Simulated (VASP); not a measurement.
# PrB6 (Pm-3m) in VASP: single point with r2SCAN

Aim: the single point of PrB6 with r2SCAN.

All numbers are computed with VASP 6.6.1; they aren't measurements. Logs are shortened: lines on timing, memory, paths and dates and some standing lists are left out, and cuts for length are marked.

### 1 The cell of the first run

The structure is cubic, space group Pm-3m (No. 221). The conventional cell has a = 4.148 Å, b = 4.148 Å, c = 4.148 Å, α = 90.00°, β = 90.00°, γ = 90.00°. Pr (site symmetry m-3m) has 24 B at 3.05 Å and 6 Pr at 4.15 Å within 4.2 Å. Within 2.2 Å of B (site symmetry 4mm) lie 5 B at 1.66 to 1.76 Å.

### 2 Single point, r2SCAN, collinear spin, ferromagnetic start

File POSCAR:

```
PrB6
1.0
    4.1479374691      0.0000000000      0.0000000000
    0.0000000000      4.1479374691      0.0000000000
    0.0000000000      0.0000000000      4.1479374691
Pr B
1 6
Direct
    0.0000000000      0.0000000000      0.0000000000
    0.5000000000      0.5000000000      0.2004580160
    0.5000000000      0.5000000000      0.7995419840
    0.2004580160      0.5000000000      0.5000000000
    0.7995419840      0.5000000000      0.5000000000
    0.5000000000      0.2004580160      0.5000000000
    0.5000000000      0.7995419840      0.5000000000
```

File INCAR.step1:

```
PREC = Accurate
ENCUT = 520
ISMEAR = 0
SIGMA = 0.1
LREAL = F
LASPH = T
NELM = 150
ISPIN = 2
MAGMOM = 2 0 0 0 0 0 0
LMAXMIX = 6
NBANDS = 28
GGA = PE
ALGO = Normal
EDIFF = 1E-4
LWAVE = T
LCHARG = F
```

File INCAR.step2:

```
PREC = Accurate
ENCUT = 520
EDIFF = 1E-6
ISMEAR = 0
SIGMA = 0.1
LREAL = F
LASPH = T
NELM = 150
ALGO = Normal
ISIF = 2
LWAVE = F
LCHARG = F
ISPIN = 2
MAGMOM = 2 0 0 0 0 0 0
LORBIT = 11
LMAXMIX = 6
METAGGA = R2SCAN
LMIXTAU = T
NBANDS = 28
ISTART = 1
```

File KPOINTS:

```
regular mesh
0
Gamma
  8 8 8
```

Potentials or basis: VASP PAW PBE potentials, release 64 (Pr, B).

Launch:

```console
cat potpaw_PBE.64/Pr/POTCAR potpaw_PBE.64/B/POTCAR > POTCAR
cp INCAR.step1 INCAR
mpirun -np 1 vasp_std > vasp.out
cp INCAR.step2 INCAR
mpirun -np 1 vasp_std > vasp.out
```

OUTCAR:

```text
PREC = Accurate
   ENCUT = 520
   EDIFF = 1E-6
   ISMEAR = 0
   LREAL = F
   LASPH = T
   NELM = 150
   ISIF = 2
   ISPIN = 2
   LORBIT = 11
   METAGGA = R2SCAN
   ISTART = 1

 ion  position               nearest neighbor table
   1  0.000  0.000  0.000-
   2  0.500  0.500  0.200-   3 1.66   4 1.76   5 1.76   6 1.76   7 1.76
   3  0.500  0.500  0.800-   2 1.66   4 1.76   5 1.76   6 1.76   7 1.76
   4  0.200  0.500  0.500-   5 1.66   3 1.76   2 1.76   6 1.76   7 1.76
   5  0.800  0.500  0.500-   4 1.66   3 1.76   2 1.76   6 1.76   7 1.76
   6  0.500  0.200  0.500-   7 1.66   3 1.76   4 1.76   5 1.76   2 1.76
   7  0.500  0.800  0.500-   6 1.66   3 1.76   4 1.76   5 1.76   2 1.76

  LATTYP: Found a simple cubic cell.
 ALAT       =     4.1479374691

  Lattice vectors:

 A1 = (   4.1479374691,   0.0000000000,   0.0000000000)
 A2 = (   0.0000000000,   4.1479374691,   0.0000000000)
 A3 = (   0.0000000000,   0.0000000000,   4.1479374691)

Analysis of symmetry for initial positions (statically):
=====================================================================
 Subroutine PRICEL returns:
 Original cell was already a primitive cell.

 Routine SETGRP: Setting up the symmetry group for a
 simple cubic supercell.

 Subroutine GETGRP returns: Found 48 space group operations
 (whereof 48 operations were pure point group operations)
 out of a pool of 48 trial point group operations.

The static configuration has the point symmetry O_h .

Analysis of symmetry for dynamics (positions and initial velocities):
=====================================================================
 Subroutine PRICEL returns:
 Original cell was already a primitive cell.

 Routine SETGRP: Setting up the symmetry group for a
 simple cubic supercell.

 Subroutine GETGRP returns: Found 48 space group operations
 (whereof 48 operations were pure point group operations)
 out of a pool of 48 trial point group operations.

The dynamic configuration has the point symmetry O_h .

Analysis of structural, dynamic, and magnetic symmetry:
=====================================================================
 Subroutine PRICEL returns:
 Original cell was already a primitive cell.

 Routine SETGRP: Setting up the symmetry group for a
 simple cubic supercell.

 Subroutine GETGRP returns: Found 48 space group operations
 (whereof 48 operations were pure point group operations)
 out of a pool of 48 trial point group operations.

The overall configuration has the point symmetry O_h .

 Subroutine INISYM returns: Found 48 space group operations
 (whereof 48 operations are pure point group operations),
 and found     1 'primitive' translations

----------------------------------------------------------------------------------------

                                     Primitive cell

  volume of cell :      71.3669

  direct lattice vectors                    reciprocal lattice vectors
     4.147937469  0.000000000  0.000000000     0.241083673  0.000000000  0.000000000
     0.000000000  4.147937469  0.000000000     0.000000000  0.241083673  0.000000000
     0.000000000  0.000000000  4.147937469     0.000000000  0.000000000  0.241083673

  length of vectors
     4.147937469  4.147937469  4.147937469     0.241083673  0.241083673  0.241083673

  position of ions in fractional coordinates (direct lattice)
     0.000000000  0.000000000  0.000000000
     0.500000000  0.500000000  0.200458016
     0.500000000  0.500000000  0.799541984
     0.200458016  0.500000000  0.500000000
     0.799541984  0.500000000  0.500000000
     0.500000000  0.200458016  0.500000000
     0.500000000  0.799541984  0.500000000

  ion indices of the primitive-cell ions
   primitive index   ion index
                 1           1
                 2           2
                 3           3
                 4           4
                 5           5
                 6           6
                 7           7

[... 32 lines left out ...]
  0.500000  0.000000  0.000000      3.000000
  0.125000  0.125000  0.000000     12.000000
[... 16 lines left out ...]
  0.375000  0.375000  0.125000     24.000000
  0.500000  0.375000  0.125000     24.000000
 [... further k-points ...]
   k-points           NKPTS =     35   k-points in BZ     NKDIM =     35   number of bands    NBANDS=     28
   number of dos      NEDOS =    301   number of ions     NIONS =      7
   total plane-waves  NPLWV =  32768
   dimension x,y,z NGX =    32 NGY =   32 NGZ =   32
   dimension x,y,z NGXF=    64 NGYF=   64 NGZF=   64
   ions per type =               1   6
   NGX,Y,Z   is equivalent  to a cutoff of  12.83, 12.83, 12.83 a.u.
   NGXF,Y,Z  is equivalent  to a cutoff of  25.65, 25.65, 25.65 a.u.
 SYSTEM =  unknown system
   PREC   = accura    normal or accurate (medium, high low for compatibility)
   ISTART =      1    job   : 0-new  1-cont  2-samecut
   ICHARG =      0    charge: 1-file 2-atom 10-const
   ISPIN  =      2    spin polarized calculation?
   LNONCOLLINEAR =      F non collinear calculations
   LSORBIT =      F    spin-orbit coupling
   LASPH  =      T    aspherical Exc in radial PAW
   ENCUT  =  520.0 eV  38.22 Ry    6.18 a.u.   7.71  7.71  7.71*2*pi/ulx,y,z
   NELM   =    150;   NELMIN=  2; NELMDL=  0     # of ELM steps
   EDIFF  = 0.1E-05   stopping-criterion for ELM
   LREAL  =      F    real-space projection
[... 7 lines left out ...]
   TEBEG  =    0.0;   TEEND  =   0.0 temperature during run
   PSTRESS=    0.0 pullay stress
   NELECT =      31.0000    total number of electrons
   NUPDOWN=      -1.0000    fix difference up-down
   EMIN   =  10.00;   EMAX   =-10.00  energy-range for DOS
   EFERMI =   0.00;   METHOD = LEGACY
   ISMEAR =     0;   SIGMA  =   0.10  broadening in eV -4-tet -1-fermi 0-gaus
   EFERMI_NEDOS =   21; number of points for ismear=-14 and -15
   IALGO  =     38    algorithm
   IMIX   =      4    mixing-type and parameters
     AMIX     =   0.40;   BMIX     =  1.00
     AMIX_MAG =   1.60;   BMIX_MAG =  1.00
  volume/ion in A,a.u.               =      10.20        68.80
  Fermi-wavevector in a.u.,A,eV,Ry     =   1.239833  2.342945 20.914684  1.537186
  Thomas-Fermi vector in A             =   2.374299
   LORBIT       =     11    0 simple, 1 ext, 2 COOP (PROOUT), +10 PAW based schemes
   METAGGA = R2SCAN    functional components
   LHFCALC =     F    Hartree Fock is set to
   AEXX    =    0.0000 exact exchange contribution
   IVDW    =     0    specifies the selected vdW correction
   LEPSILON=     F    determine dielectric tensor
   LRPA    =     F    only Hartree local field effects (RPA)
 spin polarized calculation
 Gauss-broadening in eV      SIGMA  =   0.10
  energy-cutoff  :      520.00
  volume of cell :       71.37
 maximum number of plane-waves:      1937
 NGX is ok and might be reduce to    32
   NGX = 15   NGY = 15   NGZ = 15

 number of electron      30.9999997 magnetization      -0.0000472

 number of electron      30.9999997 magnetization       0.0009352

 Free energy of the ion-electron system (eV)
  ---------------------------------------------------
  ext. energy  EPLUGINS =         0.00000000
  ---------------------------------------------------
  free energy    TOTEN  =       -77.80666188 eV

  energy without entropy =      -77.73308387  energy(sigma->0) =      -77.76987288

 E-fermi :   7.3397     XC(G=0): -12.0507

 val. band max:        7.3353487166   @ k =   0.2500   0.1250   0.0000
 cond. band min:       7.3428035999   @ k =   0.5000   0.3750   0.2500
 fundamental gap:      0.0074548833
 Fermi energy:         7.3397256008

 spin component 1

 k-point     1 :       0.0000    0.0000    0.0000
  band No.  band energies     occupation
      1     -30.2211      1.00000
      2     -11.7782      1.00000
      3     -11.7782      1.00000
      4     -11.7782      1.00000
      5      -9.1142      1.00000
      6      -0.9175      1.00000
[... 709 lines left out ...]
     26      11.6500      0.00000
     27      12.6891      0.00000

 [... further k-points ...]

 spin component 2

 k-point     1 :       0.0000    0.0000    0.0000
  band No.  band energies     occupation
      1     -30.2205      1.00000
      2     -11.7778      1.00000
      3     -11.7778      1.00000
      4     -11.7778      1.00000
      5      -9.1142      1.00000
      6      -0.9175      1.00000
[... 709 lines left out ...]
     26      11.6501      0.00000
     27      12.6895      0.00000

 [... further k-points ...]

 [bands above 27 left out]

------------------------ aborting loop because EDIFF is reached ----------------------------------------

  FORCE on cell =-STRESS in cart. coord.  units (eV):
  Direction    XX          YY          ZZ          XY          YZ          ZX
  --------------------------------------------------------------------------------------
  -------------------------------------------------------------------------------------
  Total       -2.3827906     -2.3827906     -2.3827906      0.0000000      0.0000000      0.0000000
  in kB      -53.4933580    -53.4933580    -53.4933580      0.0000000      0.0000000      0.0000000
  external PRESSURE =     -53.4933580 kB  Pullay stress =       0.0000000 kB

 VOLUME and BASIS-vectors are now :
 -----------------------------------------------------------------------------
  energy-cutoff  :      520.00
  volume of cell :       71.37
      direct lattice vectors                 reciprocal lattice vectors
     4.147937469  0.000000000  0.000000000     0.241083673  0.000000000  0.000000000
     0.000000000  4.147937469  0.000000000     0.000000000  0.241083673  0.000000000
     0.000000000  0.000000000  4.147937469     0.000000000  0.000000000  0.241083673

 POSITION                                       TOTAL-FORCE (eV/Angst)
 -----------------------------------------------------------------------------------
      0.00000      0.00000      0.00000         0.000000      0.000000     -0.000000
      2.07397      2.07397      0.83149         0.000000      0.000000     -0.352998
      2.07397      2.07397      3.31645         0.000000     -0.000000      0.352998
      0.83149      2.07397      2.07397        -0.352998     -0.000000     -0.000000
      3.31645      2.07397      2.07397         0.352998      0.000000     -0.000000
      2.07397      0.83149      2.07397         0.000000     -0.352998      0.000000
      2.07397      3.31645      2.07397        -0.000000      0.352998      0.000000
 -----------------------------------------------------------------------------------
    total drift:                               -0.000000     -0.000000     -0.000000

  FREE ENERGIE OF THE ION-ELECTRON SYSTEM (eV)
  ---------------------------------------------------
  free  energy   TOTEN  =       -77.8066618806 eV

  energy  without entropy=      -77.7330838704  energy(sigma->0) =      -77.76987288

 total charge

# of ion       s       p       d       f       tot
--------------------------------------------------
    1        1.962   5.371   0.410   2.155   9.898
    2        0.708   1.360   0.000   0.000   2.068
    3        0.708   1.360   0.000   0.000   2.068
    4        0.708   1.360   0.000   0.000   2.068
    5        0.708   1.360   0.000   0.000   2.068
    6        0.708   1.360   0.000   0.000   2.068
    7        0.708   1.360   0.000   0.000   2.068
--------------------------------------------------
tot          6.208  13.533   0.410   2.155  22.305

 magnetization (x)

# of ion       s       p       d       f       tot
--------------------------------------------------
    1       -0.000  -0.000  -0.000   0.003   0.003
    2       -0.000  -0.000   0.000   0.000  -0.000
    3       -0.000  -0.000   0.000   0.000  -0.000
    4       -0.000  -0.000   0.000   0.000  -0.000
    5       -0.000  -0.000   0.000   0.000  -0.000
    6       -0.000  -0.000   0.000   0.000  -0.000
    7       -0.000  -0.000   0.000   0.000  -0.000
--------------------------------------------------
tot         -0.000  -0.000  -0.000   0.003   0.003
```

Run time: 17 min. Hardware: 1 thread of Intel Xeon Platinum 8259CL at 2.50GHz (Skylake/Cascade Lake), shared host; peak memory 0.31 GiB.

What came out:

```
Free energy                                           : -77.8067 eV
Pressure                                              : -5.3 GPa
Largest force                                         : 0.353 eV/Å
Net moment                                            : 0.00 μB per cell
Valence electrons inside the program's atomic spheres : Pr 9.90; B 2.07
```

Forces on the atoms (eV/Å):
```
Pr   0.000  0.000  0.000
B    0.000  0.000 -0.353
B    0.000  0.000  0.353
B   -0.353  0.000  0.000
B    0.353  0.000  0.000
B    0.000 -0.353  0.000
B    0.000  0.353  0.000
```

Caveat: the magnetic or orbital state may not be the lowest; the cell stands under tension; the moments typed at the start vanished in this run; the PAW data sets were made with another functional, which shifts forces and pressure a little; spin-orbit coupling is left out, which moves the levels of the heavy elements; semilocal functionals describe open f shells poorly, which spoils levels, moments and volumes.
